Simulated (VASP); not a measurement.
# SrFeO3 (Pm-3m) in VASP: notebook, part 3 of 3

VASP 6.6.1.

### 5 Single point, PBEsol+U, collinear spin, ferromagnetic start

File INCAR:

```
SYSTEM = SrFeO3
PREC = Accurate
ENCUT = 520
EDIFF = 1E-6
ISMEAR = -1
SIGMA = 0.1
LREAL = .FALSE.
LASPH = .TRUE.
NELM = 150
ALGO = Normal
ISIF = 2
LWAVE = .FALSE.
LCHARG = .FALSE.
ISPIN = 2
MAGMOM = 0 3.5 0 0 0
LORBIT = 11
LMAXMIX = 4
LDAU = .TRUE.
LDAUTYPE = 2
LDAUL = -1 2 -1
LDAUU = 0 6 0
LDAUJ = 0 0 0
LDAUPRINT = 1
GGA = PS
NBANDS = 30
```

File KPOINTS:

```
regular mesh
0
G
  6 6 6
  0 0 0
```

File POSCAR:

```
SrFeO3
1.0
    3.8288140000      0.0000000000      0.0000000000
    0.0000000000      3.8288140000      0.0000000000
    0.0000000000      0.0000000000      3.8288140000
Sr Fe O
1 1 3
Direct
    0.0000000000      0.0000000000      0.0000000000
    0.5000000000      0.5000000000      0.5000000000
    0.0000000000      0.5000000000      0.5000000000
    0.5000000000      0.0000000000      0.5000000000
    0.5000000000      0.5000000000      0.0000000000
```

Potentials or basis: VASP PAW PBE potentials, release 64 (Sr_sv, Fe, O).

Command:

```console
> cat potpaw_PBE.64/Sr_sv/POTCAR potpaw_PBE.64/Fe/POTCAR potpaw_PBE.64/O/POTCAR > POTCAR
> mpirun -np 1 vasp_std > vasp.out
```

OUTCAR:

```text
SYSTEM = SrFeO3
   PREC = Accurate
   ENCUT = 520
   EDIFF = 1E-6
   ISMEAR = -1
   LREAL = .FALSE.
   LASPH = .TRUE.
   NELM = 150
   ISIF = 2
   ISPIN = 2
   LORBIT = 11
   GGA = PS

 ion  position               nearest neighbor table
   1  0.000  0.000  0.000-   3 2.71   4 2.71   5 2.71   3 2.71   4 2.71   3 2.71   5 2.71   3 2.71
                             4 2.71   5 2.71   4 2.71   5 2.71   2 3.32   2 3.32   2 3.32   2 3.32
   2  0.500  0.500  0.500-   3 1.91   4 1.91   5 1.91   5 1.91   4 1.91   3 1.91   1 3.32   1 3.32
                             1 3.32   1 3.32   1 3.32   1 3.32   1 3.32   1 3.32
   3  0.000  0.500  0.500-   2 1.91   2 1.91   1 2.71   1 2.71   1 2.71   1 2.71
   4  0.500  0.000  0.500-   2 1.91   2 1.91   1 2.71   1 2.71   1 2.71   1 2.71
   5  0.500  0.500  0.000-   2 1.91   2 1.91   1 2.71   1 2.71   1 2.71   1 2.71

[... 1587 lines left out ...]
      0.00000      0.00000      0.00000         0.000000      0.000000      0.000000
      1.91441      1.91441      1.91441         0.000000      0.000000      0.000000
      0.00000      1.91441      1.91441         0.000000      0.000000      0.000000
      1.91441      0.00000      1.91441         0.000000      0.000000      0.000000
      1.91441      1.91441      0.00000         0.000000      0.000000      0.000000
 -----------------------------------------------------------------------------------
    total drift:                                0.000000      0.000000      0.000000

  FREE ENERGIE OF THE ION-ELECTRON SYSTEM (eV)
  ---------------------------------------------------
  free  energy   TOTEN  =       -33.2557645457 eV

  energy  without entropy=      -33.1947842827  energy(sigma->0) =      -33.22527441

 total charge

# of ion       s       p       d       tot
------------------------------------------
    1        2.000   5.771   0.224   7.995
    2        0.454   0.741   5.935   7.130
    3        1.563   3.431   0.000   4.994
    4        1.563   3.431   0.000   4.994
    5        1.563   3.431   0.000   4.994
--------------------------------------------------
tot          7.143  16.806   6.159  30.108

 magnetization (x)

# of ion       s       p       d       tot
------------------------------------------
    1        0.001   0.001   0.003   0.005
    2        0.028   0.034   3.983   4.045
    3        0.010   0.054   0.000   0.064
    4        0.010   0.054   0.000   0.064
    5        0.010   0.054   0.000   0.064
--------------------------------------------------
tot          0.059   0.198   3.986   4.242
```

OSZICAR:

```text
N       E                     dE             d eps       ncg     rms          rms(c)
DAV:   1     0.299411727103E+03    0.29941E+03   -0.17697E+04  2408   0.130E+03
DAV:   2    -0.144283223221E+02   -0.31384E+03   -0.28578E+03  2578   0.330E+02
[... 11 lines left out ...]
DAV:  14    -0.332559385585E+02   -0.67890E-03   -0.12379E-03  3138   0.362E-01    0.218E-01
DAV:  15    -0.332557163650E+02    0.22219E-03   -0.85748E-04  2880   0.533E-01    0.742E-02
DAV:  16    -0.332557529995E+02   -0.36634E-04   -0.15151E-04  2868   0.749E-02    0.566E-02
DAV:  17    -0.332557632711E+02   -0.10272E-04   -0.11893E-05  2964   0.276E-02    0.433E-02
DAV:  18    -0.332557646230E+02   -0.13519E-05   -0.66253E-06  2530   0.395E-02    0.199E-02
DAV:  19    -0.332557645457E+02    0.77374E-07   -0.89380E-07  1902   0.878E-03
   1 F= -.33255765E+02 E0= -.33225274E+02  d E =-.609803E-01  mag=     4.2727
```

stdout:

```text
POSCAR found type information on POSCAR SrFeO
 POSCAR found :  3 types and       5 ions
 scaLAPACK will be used
 -----------------------------------------------------------------------------
|                                                                             |
|                                                                             |
|     You enforced a specific xc type in the INCAR file but a different       |
|     I HOPE YOU KNOW WHAT YOU ARE DOING!                                     |
|                                                                             |
 -----------------------------------------------------------------------------

 LDA part: xc-table for (Slater+PW92), standard interpolation
 POSCAR, INCAR and KPOINTS ok, starting setup
 FFT: planning ... GRIDC
 FFT: planning ... GRID_SOFT
 FFT: planning ... GRID
 WAVECAR not read
 entering main loop
```

Run time: 2.2 min. Hardware: 1 thread of Intel Xeon 8259CL, shared host; peak memory 0.21 GiB.

Results:

```yaml
Free_energy: -33.2558 eV
Pressure: 2.4 GPa
Net_moment: 4.27 μB per cell
Site_moments: Sr +0.01; Fe +4.04; O +0.06 μB
Valence_electrons_inside_the_program's_atomic_spheres: Sr 8.00; Fe 7.13; O 4.99
```

Eigenvalues of the final occupation matrices:
| site | spin | trace | eigenvalues |
| --- | --- | --- | --- |
| site 2 d | 1 | 4.98 | 0.98 0.98 1.00 1.00 1.00 |
| site 2 d | 2 | 0.99 | 0.12 0.12 0.12 0.32 0.32 |

Caveat: the PAW data sets were made with another functional, which shifts forces and pressure a little; a cell with one magnetic atom can't hold antiferromagnetic order, which such compounds often take. The state reached can hang on the start; a lower one may exist.

### 6 Overview

```csv
U,gap on the mesh (eV),pressure (GPa),moment (μB)
Fe d U = 1.5 eV,none,-2.0,3.84
Fe d U = 3.0 eV,none,-0.2,4.05
Fe d U = 4.5 eV,none,0.9,4.14
Fe d U = 6.0 eV,none,2.4,4.27
```

Alike in all rows: task single point; level PBEsol+U; potentials or basis VASP PAW PBE potentials, release 64 (Sr_sv, Fe, O); spin collinear, ferromagnetic start; cell as given; k mesh 6 × 6 × 6; cutoff (eV) 520; smearing fermi-dirac 0.1 eV.

Caveats: the PAW data sets were made with another functional, which shifts forces and pressure a little; a cell with one magnetic atom can't hold antiferromagnetic order, which such compounds often take.

Total energies depend on the potentials used, so only differences within one code and one set of settings carry meaning.
